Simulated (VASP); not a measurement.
# Cu2SeS with TPSS + D2: from relaxation to properties, part 3 of 4

Wanted: the relaxed cell of Cu2SeS and its properties. The cell is invented: it takes the structure of a Materials Project entry for CuS (space group 216 there), with some of its atoms replaced by other elements, volume scaled by an estimate. It may not be a known or stable phase. Left out of this account: 1 further run (core levels: core levels are not valid at this level).

VASP 6.6.1, plane waves and PAW; the level of theory is named at each step.

Still holding for the runs below: This run has no spin polarisation, although Cu can carry a moment. The k-mesh is coarse for a metal.

So far. Step 2 (Rough relaxation of the start cell): It ends with a largest force of 0.017 eV/Å and a pressure of -0.05 GPa. Step 3 (Full relaxation (TPSS + D2)): It ends with a largest force of 0.005 eV/Å and a pressure of -0.01 GPa. The relaxed cell has a = 3.663, c = 18.285 Å (conventional setting).

## 4. Density, ELF and potential (TPSS + D2)

Level of this step: TPSS with D2, no spin polarisation; plane waves and PAW (Se, Cu, S); invented cell (VASP).

A single point on the relaxed cell gives a clean self-consistent state, with density, ELF and potential written out.

INCAR

```
SYSTEM = Cu2SeS
PREC = Accurate
ENCUT = 400
EDIFF = 1E-06
NELM = 100
ISMEAR = -1
SIGMA = 0.05
LREAL = .FALSE.
ALGO = Normal
METAGGA = TPSS
IVDW = 10
LASPH = .TRUE.
NBANDS = 23
LORBIT = 11
LWAVE = .FALSE.
LCHARG = .TRUE.
ISIF = 2
LELF = .TRUE.
LVHAR = .TRUE.
```

POSCAR

```
Cu2SeS
1.0
    1.8315261893      1.0574321058      6.0951431611
   -1.8315261893      1.0574321058      6.0951431611
    0.0000000000     -2.1148642116      6.0951431611
Se Cu S
1 2 1
Direct
    0.0030123159      0.0030123159      0.0030123159
    0.1313189986      0.1313189986      0.1313189986
    0.6173115375      0.6173115375      0.6173115375
    0.4983571479      0.4983571479      0.4983571479
```

KPOINTS

```
Automatic mesh
0
Gamma
7 7 7
0 0 0
```

The projector-augmented-wave data sets are Se, Cu and S (PBE family, release 64).

The run is started by

```bash
$ mpirun -np 2 vasp_std
```

Log:

```text
[banner, memory and clock lines left out]
running    2 mpi-ranks, on    1 nodes
 distrk:  each k-point on    2 cores,    1 groups
 distr:  one band on    1 cores,    2 groups

 POSCAR found type information on POSCAR SeCuS
 POSCAR found :  3 types and       4 ions
 [... a notice as in an earlier step ...]

 LDA part: xc-table for (None), standard interpolation
|                                                                             |
|           W    W    AA    RRRRR   N    N  II  N    N   GGGG   !!!           |
|           W    W   A  A   R    R  NN   N  II  NN   N  G    G  !!!           |
|           W    W  A    A  R    R  N N  N  II  N N  N  G       !!!           |
|           W WW W  AAAAAA  RRRRR   N  N N  II  N  N N  G  GGG   !            |
|           WW  WW  A    A  R   R   N   NN  II  N   NN  G    G                |
|           W    W  A    A  R    R  N    N  II  N    N   GGGG   !!!           |
|                                                                             |
|     The number of bands has been changed from the values supplied in        |
|     The orbitals not found in the WAVECAR file will be initialized with     |
|     random numbers, which is usually adequate. For correlated               |
|     calculations, however, you should redo the groundstate calculation.     |
|     I found NBANDS = 23. Now, NBANDS = 24.                                  |
|                                                                             |

 POSCAR, INCAR and KPOINTS ok, starting setup
 FFT: planning ... GRIDC
 FFT: planning ... GRID_SOFT
 FFT: planning ... GRID
 WAVECAR not read
 entering main loop
       N       E                     dE             d eps       ncg     rms          rms(c)
DAV:   1     0.196385589248E+03    0.19639E+03   -0.12945E+04  2112   0.150E+03
DAV:   2    -0.259259245304E+02   -0.22231E+03   -0.21017E+03  2120   0.312E+02
DAV:   3    -0.453489509932E+02   -0.19423E+02   -0.18547E+02  2952   0.110E+02
DAV:   4    -0.460995675608E+02   -0.75062E+00   -0.74912E+00  2528   0.203E+01
DAV:   5    -0.461294235344E+02   -0.29856E-01   -0.29839E-01  3024   0.385E+00    0.167E+01
DAV:   6    -0.475097900365E+02   -0.13804E+01   -0.49041E+01  2792   0.177E+02    0.122E+01
DAV:   7    -0.441493207892E+02    0.33605E+01   -0.12357E+01  2752   0.110E+02    0.309E+00
DAV:   8    -0.443050844161E+02   -0.15576E+00   -0.18760E+00  3480   0.383E+01    0.337E+00
DAV:   9    -0.442140846439E+02    0.91000E-01   -0.41074E-01  3416   0.312E+01    0.156E+00
DAV:  10    -0.442054646067E+02    0.86200E-02   -0.10483E-01  3512   0.947E+00    0.515E-01
DAV:  11    -0.442063481135E+02   -0.88351E-03   -0.15995E-02  3392   0.215E+00    0.323E-01
DAV:  12    -0.442049180763E+02    0.14300E-02   -0.32568E-03  3064   0.670E-01    0.117E-01
DAV:  13    -0.442048142150E+02    0.10386E-03   -0.19055E-03  2656   0.312E-01    0.747E-02
DAV:  14    -0.442047997538E+02    0.14461E-04   -0.22212E-04  3128   0.225E-01    0.309E-02
DAV:  15    -0.442047968908E+02    0.28630E-05   -0.59853E-05  3232   0.135E-01    0.425E-03
DAV:  16    -0.442047996277E+02   -0.27369E-05   -0.45099E-06  2416   0.311E-02    0.273E-03
DAV:  17    -0.442048003126E+02   -0.68489E-06   -0.52960E-07  1744   0.148E-02
   1 F= -.45812675E+02 E0= -.45801181E+02  d E =-.229887E-01
```

It took 3.2 min on 2 MPI ranks of Intel Xeon 6975P-C (Granite Rapids), shared host; peak memory 0.42 GiB; 6.3 min of CPU time.

OUTCAR, selected parts (step 4):

```text
  LATTYP: Found a trigonal (rhomboedric) cell.
 ALAT       =     6.4516215787
 COS(alpha) =     0.8388172763

The static configuration has the point symmetry C_3v.

 Found     44 irreducible k-points:

   k-points           NKPTS =     44   k-points in BZ     NKDIM =     44   number of bands    NBANDS=     24

   ENCUT  =  400.0 eV  29.40 Ry    5.42 a.u.  10.52 10.52 10.52*2*pi/ulx,y,z

   NELECT =      34.0000    total number of electrons

 E-fermi :   4.5602

 k-point     1 :       0.0000    0.0000    0.0000
  band No.  band energies     occupation
    ...
      9       1.7232      2.00000
     10       1.7232      2.00000
     11       1.8735      2.00000
     12       1.8735      2.00000
     13       1.9535      2.00000
     14       4.7375      0.05600
     15       4.7375      0.05600
     16       5.7764      0.00000
     17       5.9522      0.00000
     18       5.9522      0.00000
    ...

 k-point     2 :       0.1429   -0.0000    0.0000
  band No.  band energies     occupation
    ...
     11       1.8110      2.00000
     12       1.8575      2.00000
     13       2.0286      2.00000
     14       3.8617      2.00000
     15       4.4983      1.54998
     16       4.8772      0.00352
     17       5.5291      0.00000
     18       5.5308      0.00000
     19       8.9934      0.00000
     20      10.2243      0.00000
    ...

  Edisp (eV):   -1.60788

  Total       0.01049     0.01049     0.01568     0.00000     0.00000     0.00000
  in kB       0.23727     0.23727     0.35466     0.00000     0.00000     0.00000
  external pressure =        0.28 kB  Pullay stress =        0.00 kB

  energy-cutoff  :      400.00
  volume of cell :       70.83
      direct lattice vectors                 reciprocal lattice vectors
     1.831526189  1.057432106  6.095143161     0.272996369  0.157614532  0.054688352
    -1.831526189  1.057432106  6.095143161    -0.272996369  0.157614532  0.054688352
     0.000000000 -2.114864212  6.095143161     0.000000000 -0.315229064  0.054688352

 POSITION                                       TOTAL-FORCE (eV/Angst)
 -----------------------------------------------------------------------------------
      0.00000      0.00000      0.05508         0.000000      0.000000      0.003688
      0.00000      0.00000      2.40122         0.000000     -0.000000      0.000772
      0.00000      0.00000     11.28781         0.000000     -0.000000     -0.001026
      0.00000      0.00000      9.11267         0.000000     -0.000000     -0.003433
 -----------------------------------------------------------------------------------
    total drift:                               -0.000000     -0.000005      0.002681

  FREE ENERGIE OF THE ION-ELECTRON SYSTEM (eV)
  ---------------------------------------------------
  free  energy   TOTEN  =       -45.8126754087 eV

  energy  without entropy=      -45.7896866788  energy(sigma->0) =      -45.80118104

[... 4 parts as in an earlier step ...]

[... 7 further parts left out ...]
```

Numbers from this step:

```yaml
scf_cycles: 17
bands: 24
pressure: 0.02764 GPa
```

Valence electrons inside each PAW sphere by angular momentum. Sphere charges, by row:

```tsv
atom	s (e)	p (e)	d (e)	tot (e)
Se1	1.449	2.356	0.065	3.87
Cu2	0.427	0.47	9.168	10.06
Cu3	0.438	0.458	9.167	10.06
S4	1.32	2.399	0	3.718
```

ELF in the ac plane of the conventional cell at fractional y = 0.000, with atoms of Se and Cu and S within 0.2 Å of it. It is the smooth field of the valence electrons, not physical close to the nuclei.

Ten even steps from '0' (0.01) to '9' (0.82), each cell a mean:
```
89997321248998
66532211123456
00011233321000
00124677764200
00124455543200
00011222221100
00012344432100
11236788875321
00124677753210
00122222222110
66543100024566
68997311258997
78996311247998
66532111123456
00012345431000
00136788875200
00134556554210
00012222221100
00012233321100
11124677763211
00123677752200
11122222222211
88764200025678
78998521369998
```
Columns run along a (3.7 Å), rows up along c (18.3 Å), edges of the conventional cell, whose origin can differ from the input's. Atoms in or near the plane, at fractional coordinates: Se at (0.00, 0.00), Cu at (0.00, 0.13), Cu at (0.00, 0.62), S at (0.00, 0.50).

Valence density in the ac plane of the conventional cell at fractional y = 0.000, with atoms of Se and Cu and S within 0.2 Å of it. It is the smooth field of the valence electrons, not physical close to the nuclei.

Ten steps, logarithmic in the rise over the least value, from '0' (0 e/Å³) to '9' (12 e/Å³), each cell a mean:
```
33432221223343
22111111111122
00000111110000
00011223221000
00012233321100
00001112110000
00000111110000
11112222221111
88532222222468
98632111112479
43321000001234
34432111123444
44432222223444
22211111111122
00000111110000
00011233221100
00012233321100
00001122211000
00000111110000
43222222222223
99632222222479
77421110112357
33321000011233
23432111123443
```
Columns run along a (3.7 Å), rows up along c (18.3 Å), edges of the conventional cell, whose origin can differ from the input's. Atoms in or near the plane, at fractional coordinates: Se at (0.00, 0.00), Cu at (0.00, 0.13), Cu at (0.00, 0.62), S at (0.00, 0.50).

Electrostatic potential energy in the ac plane of the conventional cell at fractional y = 0.000, with atoms of Se and Cu and S within 0.2 Å of it. With pseudopotentials it is smooth inside the atoms' cores, unlike the true potential.

Values in eV, 24 rows by 14 columns, each cell a mean:
```
-37 -38 -29 -11  -2   0   1   1   1   0  -4 -17 -34 -38
 -1   0   1   2   2   1   1   0   1   1   2   2   1   0
  5   5   4   4   4   3   3   2   3   3   4   4   5   5
  5   5   4   3   2   0  -1  -2  -1   1   3   4   4   5
  5   4   4   3   1  -1  -3  -3  -2   0   2   3   4   5
  5   5   4   4   3   2   1   1   1   2   3   4   4   5
  5   5   4   4   4   3   2   2   2   3   4   4   4   4
 -1   0   1   2   1  -1  -2  -2  -2   0   1   2   1   0
-40 -35 -23  -9  -1   0  -1  -1  -1   0  -3 -14 -28 -37
-44 -40 -27 -11   0   2   3   3   3   2  -2 -16 -33 -42
-13 -10  -3   1   3   4   4   4   4   4   2   0  -6 -11
-48 -46 -35 -11  -1   2   3   3   3   1  -3 -18 -41 -47
-45 -41 -29  -8  -1   0   0   0   0   0  -3 -14 -35 -43
 -1   0   2   2   3   2   2   1   2   2   3   2   1   0
  5   5   4   4   4   3   2   2   2   3   4   4   5   5
  5   4   4   3   1  -1  -2  -3  -2   0   2   3   4   5
  5   4   4   3   1  -2  -3  -4  -3  -1   1   3   4   4
  5   4   4   3   2   1   0   0   0   1   3   4   4   5
  4   4   4   4   4   3   3   3   3   3   4   4   4   4
-11  -8  -3   1   2   1   0  -1   0   1   1   0  -5  -9
-47 -43 -30 -13  -1   0   0   0   0   0  -4 -20 -36 -45
-32 -28 -17  -5   1   3   4   4   4   2   0  -9 -22 -30
-16 -12  -5   0   2   4   4   5   4   3   1  -2  -8 -14
-31 -41 -42 -18  -2   2   3   3   3   1  -6 -28 -45 -37
```
Columns run along a (3.7 Å; values clipped at the 3rd and 97th percentile), rows up along c (18.3 Å), edges of the conventional cell, whose origin can differ from the input's. Atoms in or near the plane, at fractional coordinates: Se at (0.00, 0.00), Cu at (0.00, 0.13), Cu at (0.00, 0.62), S at (0.00, 0.50).

In this run the pressure is 0.03 GPa, small enough to go on.

## 5. Band structure (TPSS + D2)

Levels along the symmetry lines show where the bands peak and cross; KPOINTS_OPT computes them in the converged potential.

Edit INCAR of step 4 so:

```diff
@@ -12,8 +12,6 @@
 LASPH = .TRUE.
-NBANDS = 23
+NBANDS = 31
 LORBIT = 11
 LWAVE = .FALSE.
-LCHARG = .TRUE.
-ISIF = 2
-LELF = .TRUE.
-LVHAR = .TRUE.
+LCHARG = .FALSE.
+KPAR = 2
```

POSCAR is that of step 4.

KPOINTS is that of step 4.

KPOINTS_OPT

```
Line mode
16
Line-mode
Reciprocal
  0.00000000   0.00000000   0.00000000 GAMMA
  0.50000000   0.00000000   0.00000000 L

  0.50000000   0.00000000   0.00000000 L
  0.50000000   0.18673198  -0.18673198 B1

  0.81326802   0.50000000   0.18673198 B
  0.50000000   0.50000000   0.50000000 Z

  0.50000000   0.50000000   0.50000000 Z
  0.00000000   0.00000000   0.00000000 GAMMA

  0.00000000   0.00000000   0.00000000 GAMMA
  0.34336599   0.00000000  -0.34336599 X

  0.65663401   0.34336599   0.00000000 Q
  0.50000000   0.50000000   0.00000000 F

  0.50000000   0.50000000   0.00000000 F
  0.65663401   0.65663401   0.18673198 P1

  0.65663401   0.65663401   0.18673198 P1
  0.50000000   0.50000000   0.50000000 Z

  0.50000000   0.00000000   0.00000000 L
  0.81326802   0.34336599   0.34336599 P
```

The run is started by

```bash
$ mpirun -np 2 vasp_std
```

Log:

```text
[... set-up lines as in an earlier step ...]
 entering main loop
       N       E                     dE             d eps       ncg     rms          rms(c)
DAV:   1     0.208708839048E+03    0.20871E+03   -0.12205E+04  2751   0.116E+03
DAV:   2    -0.218263004569E+02   -0.23054E+03   -0.20973E+03  2861   0.270E+02
DAV:   3    -0.452773593160E+02   -0.23451E+02   -0.22096E+02  3336   0.964E+01
DAV:   4    -0.461051184037E+02   -0.82776E+00   -0.82405E+00  3410   0.182E+01
DAV:   5    -0.461294885901E+02   -0.24370E-01   -0.24364E-01  3593   0.305E+00    0.167E+01
DAV:   6    -0.475502093994E+02   -0.14207E+01   -0.31001E+01  3787   0.137E+02    0.123E+01
DAV:   7    -0.441857512079E+02    0.33645E+01   -0.10311E+01  3640   0.864E+01    0.296E+00
DAV:   8    -0.442993457034E+02   -0.11359E+00   -0.13584E+00  4365   0.286E+01    0.337E+00
DAV:   9    -0.442107940666E+02    0.88552E-01   -0.32732E-01  4269   0.236E+01    0.157E+00
DAV:  10    -0.442071891215E+02    0.36049E-02   -0.73750E-02  4460   0.611E+00    0.490E-01
DAV:  11    -0.442065342373E+02    0.65488E-03   -0.11238E-02  4287   0.115E+00    0.352E-01
DAV:  12    -0.442049091796E+02    0.16251E-02   -0.28098E-03  4106   0.594E-01    0.959E-02
DAV:  13    -0.442048090259E+02    0.10015E-03   -0.12042E-03  3887   0.255E-01    0.763E-02
DAV:  14    -0.442047946406E+02    0.14385E-04   -0.12384E-04  3165   0.688E-02    0.111E-02
DAV:  15    -0.442047987358E+02   -0.40952E-05   -0.18751E-05  3949   0.777E-02    0.533E-03
DAV:  16    -0.442047997193E+02   -0.98342E-06   -0.10919E-06  2395   0.150E-02
   1 F= -.45812675E+02 E0= -.45801181E+02  d E =-.229885E-01
 Start KPOINTS_OPT (optional k-point list driver)
k-point batch [1-44\144]
       N       E                     dE             ncg
DAV:   1     0.121095319952E+05   -0.22994E+05     2757
DAV:   2     0.173855761662E+04   -0.10371E+05     2840
DAV:   3     0.542014559786E+03   -0.11965E+04     3277
DAV:   4     0.497461480156E+03   -0.44553E+02     3251
DAV:   5     0.496138405355E+03   -0.13231E+01     3568
DAV:   6     0.496080279578E+03   -0.58126E-01     3379
DAV:   7     0.496076955153E+03   -0.33244E-02     3866
DAV:   8     0.496076847959E+03   -0.10719E-03     2721
DAV:   9     0.496076842650E+03   -0.53089E-05     2267
DAV:  10     0.496076842347E+03   -0.30297E-06     2092
[...]
k-point batch [133-144\144]
       N       E                     dE             ncg
DAV:   1     0.290611246297E+05   -0.92723E+04      744
DAV:   2     0.262375456281E+05   -0.28236E+04      772
DAV:   3     0.259043579359E+05   -0.33319E+03      936
DAV:   4     0.258926848739E+05   -0.11673E+02      895
DAV:   5     0.258923395855E+05   -0.34529E+00      972
DAV:   6     0.258923241856E+05   -0.15400E-01      950
DAV:   7     0.258923233657E+05   -0.81994E-03     1070
DAV:   8     0.258923233555E+05   -0.10179E-04      767
DAV:   9     0.258923233549E+05   -0.54242E-06      626
```

Elapsed: 8.3 min, on 2 MPI ranks; peak memory 0.65 GiB; 17 min of CPU time.

OUTCAR, selected parts (step 5):

```text
   k-points           NKPTS =     44   k-points in BZ     NKDIM =     44   number of bands    NBANDS=     31

   NELECT =      34.0000    total number of electrons

 E-fermi :   4.5601

 k-point     1 :       0.0000    0.0000    0.0000
  band No.  band energies     occupation
    ...
      9       1.7231      2.00000
     10       1.7231      2.00000
     11       1.8733      2.00000
     12       1.8733      2.00000
     13       1.9534      2.00000
     14       4.7375      0.05600
     15       4.7375      0.05600
     16       5.7763      0.00000
     17       5.9522      0.00000
     18       5.9522      0.00000
    ...

  Edisp (eV):   -1.60788

  Total       0.02284     0.02284     0.02871     0.00000     0.00000     0.00000
  in kB       0.51668     0.51668     0.64944     0.00000     0.00000     0.00000
  external pressure =        0.56 kB  Pullay stress =        0.00 kB

 POSITION                                       TOTAL-FORCE (eV/Angst)
 -----------------------------------------------------------------------------------
      0.00000      0.00000      0.05508         0.000000     -0.000000      0.003817
      0.00000      0.00000      2.40122         0.000000      0.000000      0.000433
      0.00000      0.00000     11.28781         0.000000     -0.000000     -0.000659
      0.00000      0.00000      9.11267         0.000000     -0.000000     -0.003591
 -----------------------------------------------------------------------------------
    total drift:                                0.000000     -0.000005      0.002600

  FREE ENERGIE OF THE ION-ELECTRON SYSTEM (eV)
  ---------------------------------------------------
  free  energy   TOTEN  =       -45.8126748154 eV

  energy  without entropy=      -45.7896863531  energy(sigma->0) =      -45.80118058

[... 8 parts as in an earlier step ...]

[... 9 further parts left out ...]
```

Spin-orbit coupling is off here; it would split degenerate levels.

Numbers from this step:

```yaml
scf_cycles: 16
bands: 31
pressure: 0.05609 GPa
```

Electronic bands along the path, in eV, zero at the Fermi level; # counts the bands kept:

```tsv
point	#12	#13	#14	#15	#16	#17	#18	#19
Γ	0.18	0.18	1.22	1.39	1.39	3.44	4.77	7.19
0.47 of the way	-1.48	-0.60	-0.36	0.46	0.54	5.16	5.71	6.45
L	-2.32	-1.41	-1.20	-0.95	-0.53	5.11	5.25	6.75
0.47 of the way	-2.17	-1.84	-1.74	-1.00	-0.69	6.13	6.45	7.01
B1	-2.34	-1.82	-1.63	-0.98	-0.66	5.09	5.45	7.39
jump to B	-2.34	-1.82	-1.63	-0.98	-0.66	5.09	5.45	7.39
0.47 of the way	-1.63	-1.20	-0.81	-0.33	-0.09	5.34	5.80	6.65
Z	-1.09	0.66	0.66	0.85	0.85	4.68	5.04	7.49
0.53 of the way	0.28	0.32	0.32	1.22	1.22	4.19	4.83	7.15
Γ	0.18	0.18	1.22	1.39	1.39	3.44	4.77	7.19
0.53 of the way	-1.92	-1.26	-1.07	-0.65	0.67	5.87	6.42	7.18
X	-2.26	-1.98	-1.60	-0.99	-0.67	4.95	6.24	6.72
jump to Q	-2.26	-1.98	-1.60	-0.99	-0.67	4.95	6.24	6.72
0.47 of the way	-2.45	-1.82	-1.39	-0.65	-0.19	4.32	5.49	6.20
F	-2.38	-1.65	-1.62	0.11	0.18	3.86	4.49	5.07
0.47 of the way	-2.35	-1.64	-1.58	0.01	0.16	3.91	4.60	5.11
P1	-2.25	-1.60	-1.47	-0.30	0.06	4.08	4.96	5.25
0.47 of the way	-1.41	-0.96	-0.57	-0.50	0.55	4.93	5.90	6.05
Z	-1.09	0.66	0.66	0.85	0.85	4.68	5.04	7.49
jump to L	-2.32	-1.41	-1.20	-0.95	-0.53	5.11	5.25	6.75
0.47 of the way	-2.29	-1.54	-1.17	-0.88	-0.29	4.69	5.47	6.01
P	-2.25	-1.60	-1.47	-0.30	0.06	4.08	4.96	5.25
```

Of the projections kept (Se, Cu, S), the largest for each band there; the rest of the weight can lie on other orbitals:

```tsv
point	#12	#13	#14	#15	#16	#17	#18	#19
Γ	Cu 0.53	Cu 0.53	Cu 0.49	Cu 0.46	Cu 0.46	Cu 0.41	Cu 0.62	Cu 0.77
L	Cu 0.94	Cu 0.79	Cu 0.81	Cu 0.67	Cu 0.56	Cu 0.81	Cu 0.58	Cu 0.45
B1	Cu 0.97	Cu 0.88	Cu 0.84	Cu 0.68	Cu 0.65	Cu 0.66	Cu 0.70	Cu 0.46
B	Cu 0.97	Cu 0.88	Cu 0.84	Cu 0.68	Cu 0.65	Cu 0.66	Cu 0.70	Cu 0.46
Z	Cu 0.82	Cu 0.57	Cu 0.57	Se 0.56	Se 0.56	Cu 0.60	Se 0.46	S 0.40
Γ	Cu 0.53	Cu 0.53	Cu 0.49	Cu 0.46	Cu 0.46	Cu 0.41	Cu 0.62	Cu 0.77
```

There is no gap at this level.

(Continued in part 4 of 4.)

[Lines on the potential files, build, host, timing and source positions are cut from VASP's logs without a mark.]

[Logs are printed without paths, hosts, clocks, repeated set-up lines and the standing remarks that a program may print on its own settings, such as how far it seeks lower states.]

[Hosts, paths, dates, database ids (printed as entryN), source tags and the programs' standing remarks are cut or masked in the printed files.]

[A measured line is paired with the nearest computed mode of its activity, which favours agreement.]

[In band tables of VASP the shares of atoms and orbitals are scaled to a sum of 1 inside the atoms' spheres.]
